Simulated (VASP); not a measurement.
## Na8Au3 (a cell with a defect): single point with PBE

Crystal: Na8Au3 (a cell with a defect).

```xyz
11
Lattice="0.0000 0.0000 11.2099 3.7642 -3.7642 2.8025 3.7642 3.7642 -2.8025" Properties=species:S:1:pos:R:3 pbc="T T T"
Au   -0.0039    0.0026    1.4027
Au    0.0072    0.0918    4.1766
Au    0.0074   -0.0870    9.8387
Na    5.0458    1.3741    2.7794
Na    2.5015    1.2743    0.0162
Na    2.5007   -1.2708    2.7887
Na    5.0648   -1.2185    5.5669
Na    5.0631    1.2219    8.4486
Na    2.4818    1.3044    5.5807
Na    2.4809   -1.3013    8.4352
Na    5.0461   -1.3701   11.2358
```

```
Program                : VASP 6.6.1
Task                   : single point
Functional             : PBE
Potentials or basis    : VASP PAW PBE potentials, release 64 (Au, Na_pv)
Cutoff                 : 520 eV
k mesh                 : 2 × 3 × 3
Occupations            : gaussian, width 0.1 eV
Spin                   : no spin polarisation
Dipole correction      : no
Further INCAR settings : ALGO = Fast; EDIFF = 1e-06; NBANDS = 56
```

```
Pressure               : -0.3 GPa
Largest force          : 0.003 eV/Å
Band gap on the k mesh : none (metal or under the smearing width)
```

Forces on the atoms (eV/Å):
```
Au   0.000 -0.001  0.000
Au   0.000  0.001  0.000
Au  -0.001 -0.002  0.000
Na   0.001  0.001  0.003
Na  -0.001  0.000  0.000
Na  -0.001  0.001  0.000
Na  -0.003  0.000  0.002
Na  -0.002  0.000 -0.002
Na   0.002  0.000 -0.001
Na   0.002  0.001  0.001
Na   0.001 -0.001 -0.003
```

Stress tensor (GPa, compression positive):
```
-1.19  0.00  0.00
 0.00 -1.18  0.36
 0.00  0.36  1.39
```

Levels at points of the mesh, in eV from the Fermi level:
| k point | band 42 | band 43 | band 44 | band 45 | band 46 | band 47 |
| --- | --- | --- | --- | --- | --- | --- |
| (0.00, 0.00, 0.00) | -2.15 | 0.05 | 0.16 | 0.48 | 0.74 | 0.75 |
| (0.50, 0.00, 0.00) | -0.83 | -0.82 | -0.08 | 0.43 | 0.63 | 1.07 |

Wall time 3.3 min on 1 thread of Intel(R) Xeon(R) 6975P-C (Granite Rapids), on a shared host, peak memory 0.48 GiB.

Caveat: the k mesh is coarse (spacing up to 0.39 Å⁻¹), so the values aren't converged. The run has no spin-orbit coupling, so splittings on Au are missing.
